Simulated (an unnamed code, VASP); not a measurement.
# CoSi2 in two plane-wave programs, part 2 of 2

Wanted: the spread between two codes on one cell, functional and k mesh. The cell is taken from a series of runs on this material, whose earlier steps may have relaxed, scaled, displaced or heated it; both programs get it as it stands.

VASP 6.6.1 and the unnamed code.

So far: Starting point; VASP: zone-centre phonons, PBEsol.

### 3. The unnamed code: zone-centre phonons, PBEsol

Level of this step: the unnamed code beside VASP: Kohn-Sham DFT, plane waves, PBEsol (unnamed code).

The unnamed code runs on its PAW soft_1 files.

The same cell, functional, mesh and smearing now go to the unnamed code, which takes its cutoff from its data sets.

input.yaml

```yaml
crystal:
  lattice:
    - [0.0, 2.7094005243, 2.5968152036]
    - [2.7094005243, 0.0, 2.5968152036]
    - [2.7094005243, 2.7094005243, 0.0]
  atoms:
    - { symbol: Si, position: [0.25, 0.25, 0.25] }
    - { symbol: Si, position: [0.75, 0.75, 0.75] }
    - { symbol: Co, position: [0.0, 0.0, 0.0] }
kpoints:
  mp_grid: { grid: [16, 16, 16] }
hamiltonian:
  xc: pbesol
  pseudopotentials: { kind: paw, paw: { folder: soft_1 }, xc_functional: pbe }
scf:
  occupations: { method: methfessel_paxton, width: 0.2 }
output:
  eigenvalues: true
phonons:
  method: dfpt
```

On the command line:

```
$ dft run input.yaml --threads 4 --pin off --max-ram 10240MiB --backend cpu --events-out ev --progress --plain --runs-dir out
```

Numbers of over 12 decimals in the logs are rounded to 6 here.

What it wrote:

```text
zone centre: on kpoints.mp_grid the ground state, and the responses unless they are solved on pairs of k-points, stand on 621 of the mesh's 4096 k-points, reduced under 4 symmetry operations, with k and −k counted as one. Each operation leaves every solved displacement unchanged or reverses it
Engine: dft, x86_64-unknown-linux-gnu
Pseudopotentials: kind: paw
Pseudopotential: Si, paw, valence charge 4, recommended cutoff 420 eV (normal), soft_1/Si.paw
Pseudopotential: Co, paw, valence charge 17, recommended cutoff 420 eV (normal), soft_1/Co.paw
Functional definition: PBEsol
  exchange = pbesol_x
  correlation = pbesol_c
Crystal: 3 atoms, lattice volume = 38.126 Å³
Basis set: ecut = 420 eV, 741 PW (Γ), exchange–correlation on 54×54×54 points (8 copies of the dense FFT grid, shifted against one another)
Bands: 17, of which v1, the nominal top of the filled ones, is band 13 counted from 1 (12 counted from 0)
Symmetry: 16 space group operations
k-points: 621 of 4096 (irreducible under 4 space group operations, time reversal used)
Non-local potential: Si, projectors of the file, l = 0: 2, l = 1: 2, l = 2: 1
Non-local potential: Co, projectors of the file, l = 0: 3, l = 1: 2, l = 2: 3, l = 3: 1
PAW form: soft (Blöchl's): semilocal exchange-correlation on the pseudo side does not see the compensation charge
PAW frozen core: Si, regenerated for the run's functional, and the local potential with it (the file was generated under x = pbe(κ = 0.804, μ = 0.219515), c = pbe(β = 0.066725))
PAW frozen core: Co, regenerated for the run's functional, and the local potential with it (the file was generated under x = pbe(κ = 0.804, μ = 0.219515), c = pbe(β = 0.066725))
PAW one-centre angular grid: Si, 110 points (default); XC on 64 Gauss nodes
PAW one-centre angular grid: Co, 590 points (default); XC on 64 Gauss nodes
Initial density: superposition of atomic densities (chi_scale 0.1, normalization cell, long waves kept (reshape's long-wave potential 0.00 eV rms))
Initial wavefunctions: pseudopotential atomic-orbital guess
Functional: x = pbesol(κ = 0.804, μ = 0.123457), c = pbesol(β = 0.046)
SCF iter   1: F=—  HF=-6338.946023 eV  |F-HF|=—  |Δ(HF+E_count)|=         —  Δρ=1.39e-1  dr2=8.26e0  ethr=3.10e-3  ⟨swp⟩=5.2  Hψ=53745  notcnv=0
preconditioner: auto → Kerker (q_TF=auto, 2.543 Å⁻¹)  [metal: Δε(μ)=0.002 eV  Ē_g=8.769 eV  σ=0.200 eV  W_gap=0.01  n_scr=14 (ndim 8)  ℏωp=24.8 eV  f_vac=0.000  D(μ)=0.97/eV (n_scr^D=8)]
SCF iter   2: F=—  HF=-6338.193528 eV  |F-HF|=—  |Δ(HF+E_count)|=   7.52e-1  S|Δr|=    0.00e0  Δρ=5.93e-2  dr2=2.08e0  ethr=3.10e-3  ⟨swp⟩=2.6  Hψ=21562  notcnv=0  defer=114
SCF iter   3: F=—  HF=-6337.729778 eV  |F-HF|=—  |Δ(HF+E_count)|=   4.64e-1  S|Δr|=    0.00e0  Δρ=2.07e-2  dr2=2.31e-1  ethr=3.10e-3  ⟨swp⟩=2.1  Hψ=18296  notcnv=0  defer=114
SCF iter   4: F=—  HF=-6337.702142 eV  |F-HF|=—  |Δ(HF+E_count)|=   2.76e-2  S|Δr|=    0.00e0  Δρ=9.60e-3  dr2=2.56e-2  ethr=9.23e-4  ⟨swp⟩=1.1  Hψ=15551  notcnv=0  defer=110
SCF iter   5: F=—  HF=-6337.701221 eV  |F-HF|=—  |Δ(HF+E_count)|=   9.21e-4  S|Δr|=    0.00e0  Δρ=3.36e-3  dr2=5.55e-3  ethr=1.02e-4  ⟨swp⟩=1.1  Hψ=10846  notcnv=0  defer=100
SCF iter   6: F=—  HF=-6337.700472 eV  |F-HF|=—  |Δ(HF+E_count)|=   7.48e-4  S|Δr|=    0.00e0  Δρ=8.19e-4  dr2=4.41e-4  ethr=2.22e-5  ⟨swp⟩=1.0  Hψ=10538  notcnv=0  defer=100
SCF iter   7: F=—  HF=-6337.700468 eV  |F-HF|=—  |Δ(HF+E_count)|=   4.14e-6  S|Δr|=    0.00e0  Δρ=1.46e-4  dr2=1.34e-5  ethr=1.76e-6  ⟨swp⟩=2.2  Hψ=15582  notcnv=0  defer=100
SCF iter   8: F=—  HF=-6337.700471 eV  |F-HF|=—  |Δ(HF+E_count)|=   2.58e-6  S|Δr|=    0.00e0  Δρ=1.75e-5  dr2=1.74e-7  ethr=5.35e-8  ⟨swp⟩=2.1  Hψ=13223  notcnv=0  defer=100
SCF iter   9: F=—  HF=-6337.700471 eV  |F-HF|=—  |Δ(HF+E_count)|=   3.55e-7  S|Δr|=    0.00e0  Δρ=4.55e-6  dr2=6.05e-9  ethr=6.98e-10  ⟨swp⟩=2.0  Hψ=15382  notcnv=0  defer=100
SCF iter  10: F=—  HF=-6337.700471 eV  |F-HF|=—  |Δ(HF+E_count)|=  5.28e-10  S|Δr|=    0.00e0  Δρ=5.08e-7  dr2=9.95e-11  ethr=2.42e-11  ⟨swp⟩=2.4  Hψ=16632  notcnv=0  defer=100
SCF iter  11: F=-6337.700471 eV  HF=-6337.700471 eV  |F-HF|=0.00e0  |Δ(HF+E_count)|=  1.73e-11  S|Δr|=    0.00e0  Δρ=1.21e-7  dr2=5.23e-12  ethr=1.00e-12  ⟨swp⟩=6.7  Hψ=48637  notcnv=0
SCF 1 converged in 11 iterations: F = -6337.700471 eV  dr2 = 5.23e-12
  greatest PAW one-centre occupation: 1.000 electrons in one spin orbital (limit 2), on the Co atom at site 2 (counted from 0), in its partial waves of l = 1
DFPT response loops at Γ: preconditioner auto → Kerker (q_TF=auto, 2.543 Å⁻¹) (partly filled bands, converged f_vac=0.000); β = 1.00, the filter's whole step (`scf.mixing.beta` (0.50) is not read by the response loops under this deck's `scf.mixing.preconditioner`; to damp them name `kerker` or `kerker_dos`, under which they read `scf.mixing.beta`, and type it under 1.00, their step now; both keys bind the ground state too); Broyden in place of MSR1
SCF converged after 11 iterations
Stability not checked: this state was not tested for a lower state beside it, because cold or Methfessel-Paxton smearing, or corrected tetrahedra, fill the levels in a way that the test cannot read (fill_not_monotonic; see scf.lower_state_search)
Free energy (F): -6337.700471 eV
Harris-Foulkes:  -6337.700471 eV  (|F-HF|=0.00e0)
Internal energy: -6337.701166 eV  (E = F + TS)
E sigma→0 (E₀):  -6337.700645 eV
Entropy (-TS):   0.000694 eV (0.231 meV/atom)
Fermi energy:    12.871301 eV
--- Per-component energies (eV) ---
  E_band       = -283.085453
  E_kinetic    = 384.669126
  E_local      = -3901.632809  (includes V_loc(G=0)·N_el)
  E_nonlocal   = 480.832234
  E_hartree    = 1767.582117
  E_xc         = -208.285264
  E_vxc        = -220.496944  (∫ρ·V_xc dr)
  E_paw        = -2536.459189  (= ΣΔE_a)
  E_vpaw       = -561.621458  (= ΣTr[D̂ρ^β])
  E_aug_tail   = 0.000036  (compensation charges beyond the density's cutoff)
  E_ewald      = -2324.658958
  E_core_change = 0.251541  (= ΣΔE_core)
  E_smearing   = 0.000694  (= −TS)
  E_closure    = -0.000000  (closes the sum)
  Σ components = -6337.700471   (vs F -6337.700471, Δ=0.00e0)
--- Band table (eV; the first three rows and the last of 621) ---
  k-point 0: bands = [... 9 lower, 11.0560, 13.7510, 15.9832, 16.1528, 16.1528, 16.5509, 16.5509, 16.6046]
  k-point 1: bands = [... 9 lower, 11.0368, 13.8059, 15.1391, 15.7267, 15.8212, 16.8237, 16.9811, 17.5760]
  k-point 2: bands = [... 9 lower, 10.9869, 13.5667, 14.6136, 15.1608, 15.2613, 17.2306, 17.2362, 17.8670]
  k-point 620: bands = [... 9 lower, 10.9354, 10.9354, 11.0353, 11.5170, 14.3172, 15.6348, 21.5469, 22.4421]
--- Phonons (Γ-DFPT): 4 representative perturbations + reference, on 621 of 4096 k-points (Σ response iterations 12) ---
  k mesh reduced under 4 symmetry operations, with k and −k counted as one. Each operation leaves every solved displacement unchanged or reverses it
  ASR residual: 4.723e-5 → 0.000e0 eV/Å²; symmetrization residual: 9.593e-7 eV/Å²
  ASR residual per site (eV/Å²): 1.45e-5 1.45e-5 4.72e-5
  Γ frequencies (cm⁻¹): 0.00 0.00 0.00 312.12 312.12 330.72 330.72 332.96 368.03
  non-analytic LO–TO correction: not included (Born effective charges unavailable; polar crystals: no LO–TO splitting at Γ)
```

Wall time 2.4 min (4 threads of Intel Xeon at 2.50GHz (Skylake/Cascade Lake), shared host); peak memory 1.4 GiB.

### 4. Side by side

Known differences besides the potentials themselves: the data sets hold 25 valence electrons in the unnamed code (on its PAW soft_1 files) and 17 in VASP; the cutoff is 420 eV in the unnamed code and 600 eV in VASP; the unnamed code makes its cores anew for this functional, VASP keeps those of its PBE data sets. Total energies have different zeros and are not compared.

The two programs side by side:

| quantity | unnamed code | VASP | difference |
| --- | --- | --- | --- |
| optical mode 1 to 2 (cm⁻¹) | 312.1 | 312.9 | -0.24 % |
| optical mode 3 to 4 (cm⁻¹) | 330.7 | 332.9 | -0.66 % |
| optical mode 5 (cm⁻¹) | 333.0 | 334.7 | -0.53 % |
| optical mode 6 (cm⁻¹) | 368.0 | 368.9 | -0.24 % |

Modes are paired by rising frequency, not by their patterns, so a pair may set unlike modes beside each other; they are those without the splitting of longitudinal modes.

### 5. Results

```json
{
  "r.m.s. difference of the optical zone-centre modes, each program's sorted by frequency (zone-centre phonons, PBEsol)": "1.6 cm⁻¹",
  "difference in optical mode 3 to 4 (zone-centre phonons, PBEsol)": "-0.7 %"
}
```

In words: The r.m.s. difference of the optical zone-centre modes, each program's sorted by frequency is 1.6 cm⁻¹ (zone-centre phonons, PBEsol). The data sets hold unlike numbers of valence electrons (25 in the unnamed code and 17 in VASP), so part of the differences may come from the potentials. Among the rows given in per cent, the largest difference of the zone-centre phonons, PBEsol pair is in optical mode 3 to 4, -0.7 %. Such differences can come from data sets, numerical settings and the points named under the comparisons, not from the functional's error against experiment.

[Lines on the potential files, build, host, timing and source positions are cut from VASP's logs without a mark.]

[Logs are printed without paths, hosts, clocks, repeated set-up lines and the standing remarks that a program may print on its own settings, such as how far it seeks lower states.]

[Hosts, paths, dates, database ids (printed as entryN), source tags and the programs' standing remarks are cut or masked in the printed files.]

[VASP runs that did not converge can be left out without a line of their own.]
